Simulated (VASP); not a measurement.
# Si (P6/mmm) in VASP: a series of runs

Runs on Si. Level: LDA. Tasks: single point.

All numbers are computed with VASP 6.6.1; they aren't measurements. Logs are shortened: lines on timing, memory, paths and dates and some standing lists are left out, and cuts for length are marked.

## (1) The cell of the first run

The structure is hexagonal, space group P6/mmm (No. 191). The conventional cell has a = 2.585 Å, b = 2.585 Å, c = 2.433 Å, α = 90.00°, β = 90.00°, γ = 120.00°. Si (site symmetry 6/mmm) has 8 Si at 2.43 to 2.59 Å within 3.2 Å.

## (2) Single point, LDA

The input, INCAR:

```
SYSTEM = Si
  PREC = Accurate
  ENCUT = 500
  EDIFF = 1E-6
  ISMEAR = -1
  SIGMA = 0.05
  LREAL = .FALSE.
  LASPH = .TRUE.
  NELM = 120
  ALGO = Normal
  ISIF = 2
  LWAVE = .FALSE.
  LCHARG = .FALSE.
  GGA = CA
  NBANDS = 8
  GGA_COMPAT = .FALSE.
```

The input, KPOINTS:

```
regular mesh
0
G
  12 12 11
  0 0 0
```

The input, POSCAR:

```
Si
1.0
    2.5851257326      0.0000000000      0.0000000000
   -1.2925628663      2.2387845564      0.0000000000
    0.0000000000      0.0000000000      2.4330211905
Si
1
Direct
    0.0000000000      0.0000000000      0.0000000000
```

Potentials or basis: VASP PAW LDA potentials, release 64 (Si).

Started as:

```
> cat potpaw_LDA.64/Si/POTCAR > POTCAR
> mpirun -np 1 vasp_std > vasp.out
```

OUTCAR:

```text
SYSTEM = Si
   PREC = Accurate
   ENCUT = 500
   EDIFF = 1E-6
   ISMEAR = -1
   LREAL = .FALSE.
   LASPH = .TRUE.
   NELM = 120
   ISIF = 2
   GGA = CA

 ion  position               nearest neighbor table
   1  0.000  0.000  0.000-

  LATTYP: Found a hexagonal cell.
 ALAT       =     2.5851257326
 C/A-ratio  =     0.9411616463

  Lattice vectors:

 A1 = (   2.5851257326,   0.0000000000,   0.0000000000)
 A2 = (  -1.2925628663,   2.2387845564,   0.0000000000)
 A3 = (   0.0000000000,   0.0000000000,   2.4330211905)

Analysis of symmetry for initial positions (statically):
=====================================================================
 Subroutine PRICEL returns:
 Original cell was already a primitive cell.

 Routine SETGRP: Setting up the symmetry group for a
 hexagonal supercell.

 Subroutine GETGRP returns: Found 24 space group operations
 (whereof 24 operations were pure point group operations)
 out of a pool of 24 trial point group operations.

The static configuration has the point symmetry D_6h.

Analysis of symmetry for dynamics (positions and initial velocities):
=====================================================================
 Subroutine PRICEL returns:
 Original cell was already a primitive cell.

 Routine SETGRP: Setting up the symmetry group for a
 hexagonal supercell.

 Subroutine GETGRP returns: Found 24 space group operations
 (whereof 24 operations were pure point group operations)
 out of a pool of 24 trial point group operations.

The dynamic configuration has the point symmetry D_6h.

 Subroutine INISYM returns: Found 24 space group operations
 (whereof 24 operations are pure point group operations),
 and found     1 'primitive' translations

----------------------------------------------------------------------------------------

                                     Primitive cell

  volume of cell :      14.0812

  direct lattice vectors                    reciprocal lattice vectors
     2.585125733  0.000000000  0.000000000     0.386828380  0.223335469  0.000000000
    -1.292562866  2.238784556  0.000000000     0.000000000  0.446670939  0.000000000
     0.000000000  0.000000000  2.433021190     0.000000000  0.000000000  0.411011628

  length of vectors
     2.585125733  2.585125733  2.433021190     0.446670939  0.446670939  0.411011628

  position of ions in fractional coordinates (direct lattice)
     0.000000000  0.000000000  0.000000000

  ion indices of the primitive-cell ions
   primitive index   ion index
                 1           1

----------------------------------------------------------------------------------------

 KPOINTS: regular mesh

Automatic generation of k-mesh.
 Grid dimensions read from file:
 generate k-points for:   12   12   11

 Generating k-lattice:

  Cartesian coordinates                     Fractional coordinates (reciprocal lattice)
     0.032235698  0.018611289  0.000000000     0.083333333  0.000000000  0.000000000
     0.000000000  0.037222578  0.000000000     0.000000000  0.083333333  0.000000000
     0.000000000  0.000000000  0.037364693     0.000000000  0.000000000  0.090909091

  Length of vectors
     0.037222578  0.037222578  0.037364693

  Shift w.r.t. Gamma in fractional coordinates (k-lattice)
     0.000000000  0.000000000  0.000000000

 Subroutine IBZKPT returns following result:
 ===========================================

 Found    114 irreducible k-points:

 Following reciprocal coordinates:
            Coordinates               Weight
  0.000000  0.000000  0.000000      1.000000
  0.083333 -0.000000  0.000000      6.000000
  0.166667  0.000000  0.000000      6.000000
  0.250000 -0.000000  0.000000      6.000000
  0.333333  0.000000  0.000000      6.000000
  0.416667  0.000000  0.000000      6.000000
[... 16 lines left out ...]
  0.250000 -0.000000  0.090909     12.000000
  0.333333  0.000000  0.090909     12.000000
 [... further k-points ...]
   k-points           NKPTS =    114   k-points in BZ     NKDIM =    114   number of bands    NBANDS=      8
   number of dos      NEDOS =    301   number of ions     NIONS =      1
   total plane-waves  NPLWV =   7200
   dimension x,y,z NGX =    20 NGY =   20 NGZ =   18
   dimension x,y,z NGXF=    40 NGYF=   40 NGZF=   36
   ions per type =               1
   NGX,Y,Z   is equivalent  to a cutoff of  12.86, 12.86, 12.30 a.u.
   NGXF,Y,Z  is equivalent  to a cutoff of  25.72, 25.72, 24.60 a.u.
 SYSTEM =  Si
   PREC   = accura    normal or accurate (medium, high low for compatibility)
   ISTART =      0    job   : 0-new  1-cont  2-samecut
   ICHARG =      2    charge: 1-file 2-atom 10-const
   ISPIN  =      1    spin polarized calculation?
   LNONCOLLINEAR =      F non collinear calculations
   LSORBIT =      F    spin-orbit coupling
   LASPH  =      T    aspherical Exc in radial PAW
   ENCUT  =  500.0 eV  36.75 Ry    6.06 a.u.   4.71  4.71  4.44*2*pi/ulx,y,z
   NELM   =    120;   NELMIN=  2; NELMDL= -5     # of ELM steps
   EDIFF  = 0.1E-05   stopping-criterion for ELM
   LREAL  =      F    real-space projection
[... 7 lines left out ...]
   TEBEG  =    0.0;   TEEND  =   0.0 temperature during run
   PSTRESS=    0.0 pullay stress
   NELECT =       4.0000    total number of electrons
   NUPDOWN=      -1.0000    fix difference up-down
   EMIN   =  10.00;   EMAX   =-10.00  energy-range for DOS
   EFERMI =   0.00;   METHOD = LEGACY
   ISMEAR =    -1;   SIGMA  =   0.05  broadening in eV -4-tet -1-fermi 0-gaus
   EFERMI_NEDOS =   21; number of points for ismear=-14 and -15
   IALGO  =     38    algorithm
   IMIX   =      4    mixing-type and parameters
     AMIX     =   0.40;   BMIX     =  1.00
     AMIX_MAG =   1.60;   BMIX_MAG =  1.00
  volume/ion in A,a.u.               =      14.08        95.02
  Fermi-wavevector in a.u.,A,eV,Ry     =   1.076172  2.033670 15.757525  1.158145
  Thomas-Fermi vector in A             =   2.212049
   LORBIT       =      0    0 simple, 1 ext, 2 COOP (PROOUT), +10 PAW based schemes
   GGA     = CA    functional components
   LHFCALC =     F    Hartree Fock is set to
   AEXX    =    0.0000 exact exchange contribution
   IVDW    =     0    specifies the selected vdW correction
   LEPSILON=     F    determine dielectric tensor
   LRPA    =     F    only Hartree local field effects (RPA)
 non-spin polarized calculation
  energy-cutoff  :      500.00
  volume of cell :       14.08
 maximum number of plane-waves:       381
 NGX is ok and might be reduce to    20
   NGX =  9   NGY =  9   NGZ =  9

 number of electron       4.0000001 magnetization

 Free energy of the ion-electron system (eV)
  ---------------------------------------------------
  ext. energy  EPLUGINS =         0.00000000
  ---------------------------------------------------
  free energy    TOTEN  =        -5.73844287 eV

  energy without entropy =       -5.73535994  energy(sigma->0) =       -5.73690140

 E-fermi :  10.1736     XC(G=0): -11.3133

 val. band max:       10.1112155857   @ k =   0.4167   0.0000   0.4545
 cond. band min:      10.1738835509   @ k =   0.3333   0.2500   0.4545
 fundamental gap:      0.0626679653
 Fermi energy:        10.1736348108

 k-point     1 :       0.0000    0.0000    0.0000
  band No.  band energies     occupation
      1      -4.2585      2.00000
      2      17.7608      0.00000
      3      18.4245      0.00000
      4      20.8711      0.00000
      5      20.8711      0.00000
      6      22.6114      0.00000
      7      22.6114      0.00000
      8      28.2135      0.00000

 k-point     2 :       0.0833   -0.0000    0.0000
  band No.  band energies     occupation
      1      -4.0584      2.00000
      2      16.9911      0.00000
      3      18.5911      0.00000
      4      19.6047      0.00000
      5      19.6660      0.00000
      6      22.7606      0.00000
      7      24.1595      0.00000
      8      30.1001      0.00000

 k-point     3 :       0.1667    0.0000    0.0000
  band No.  band energies     occupation
      1      -3.4596      2.00000
      2      14.3738      0.00000
      3      18.1972      0.00000
      4      18.5903      0.00000
      5      19.0895      0.00000
      6      22.9496      0.00000
      7      26.6497      0.00000
      8      32.0261      0.00000

 k-point     4 :       0.2500   -0.0000    0.0000
  band No.  band energies     occupation
      1      -2.4665      2.00000
      2      11.1868      0.00000
      3      17.0195      0.00000
      4      17.9051      0.00000
      5      19.9148      0.00000
      6      23.5961      0.00000
      7      29.4970      0.00000
      8      31.6000      0.00000

 k-point     5 :       0.3333    0.0000    0.0000
  band No.  band energies     occupation
      1      -1.0869      2.00000
      2       8.1168      2.00000
      3      16.1724      0.00000
      4      17.3149      0.00000
      5      21.0517      0.00000
      6      24.7643      0.00000
      7      29.1301      0.00000
      8      32.5736      0.00000
[... 177 lines left out ...]
 k-point    22 :       0.1667    0.0000    0.0909
  band No.  band energies     occupation
      1      -3.2617      2.00000
      2      14.0307      0.00000
      3      16.3861      0.00000
      4      18.3591      0.00000
      5      20.5722      0.00000
      6      24.4425      0.00000
      7      26.7919      0.00000
      8      31.3915      0.00000

 k-point    23 :       0.2500   -0.0000    0.0909
  band No.  band energies     occupation
      1      -2.2695      2.00000
      2      11.2996      0.00000
      3      16.3232      0.00000
      4      17.1836      0.00000
      5      19.8708      0.00000
      6      25.6025      0.00000
      7      29.5663      0.00000
      8      29.6214      0.00000

 k-point    24 :       0.3333    0.0000    0.0909
  band No.  band energies     occupation
      1      -0.8912      2.00000
      2       8.2846      2.00000
      3      16.3378      0.00000
      4      16.6312      0.00000
      5      19.8695      0.00000
      6      26.7794      0.00000
      7      27.2686      0.00000
      8      32.5830      0.00000

 [... further k-points ...]
[... 5 lines left out ...]
  --------------------------------------------------------------------------------------
  -------------------------------------------------------------------------------------
  Total        0.2163126      0.2163126      0.6655592      0.0000000      0.0000000      0.0000000
  in kB       24.6123206     24.6123206     75.7281620      0.0000000      0.0000000      0.0000000
  external PRESSURE =      41.6509344 kB  Pullay stress =       0.0000000 kB

 VOLUME and BASIS-vectors are now :
 -----------------------------------------------------------------------------
  energy-cutoff  :      500.00
  volume of cell :       14.08
      direct lattice vectors                 reciprocal lattice vectors
     2.585125733  0.000000000  0.000000000     0.386828380  0.223335469  0.000000000
    -1.292562866  2.238784556  0.000000000     0.000000000  0.446670939  0.000000000
     0.000000000  0.000000000  2.433021190     0.000000000  0.000000000  0.411011628

 POSITION                                       TOTAL-FORCE (eV/Angst)
 -----------------------------------------------------------------------------------
      0.00000      0.00000      0.00000         0.000000      0.000000      0.000000
 -----------------------------------------------------------------------------------
    total drift:                                0.000000      0.000000     -0.000000

  FREE ENERGIE OF THE ION-ELECTRON SYSTEM (eV)
  ---------------------------------------------------
  free  energy   TOTEN  =        -5.7384428691 eV

  energy  without entropy=       -5.7353599399  energy(sigma->0) =       -5.73690140
```

Run time: 4.7 s. Hardware: 1 thread of AMD EPYC 9R45 (Zen 5), shared host; peak memory 0.08 GiB.

What came out:

| Item | Value |
| --- | --- |
| Free energy | -5.7384 eV |
| Pressure | 4.2 GPa |
| Band gap on the k mesh | zero (band 2 reaches 17.76 eV, above the bottom of band 3 at 5.44 eV) |

Levels at points of the mesh, in eV from the Fermi level:
| k point | band 1 | band 2 | band 3 | band 4 | band 5 |
| --- | --- | --- | --- | --- | --- |
| (0.00, 0.00, 0.00) | -14.43 | 7.59 | 8.25 | 10.70 | 10.70 |
| (0.50, 0.00, 0.00) | -7.69 | -7.01 | 5.32 | 6.60 | 13.30 |

[end of part 1 of 2]
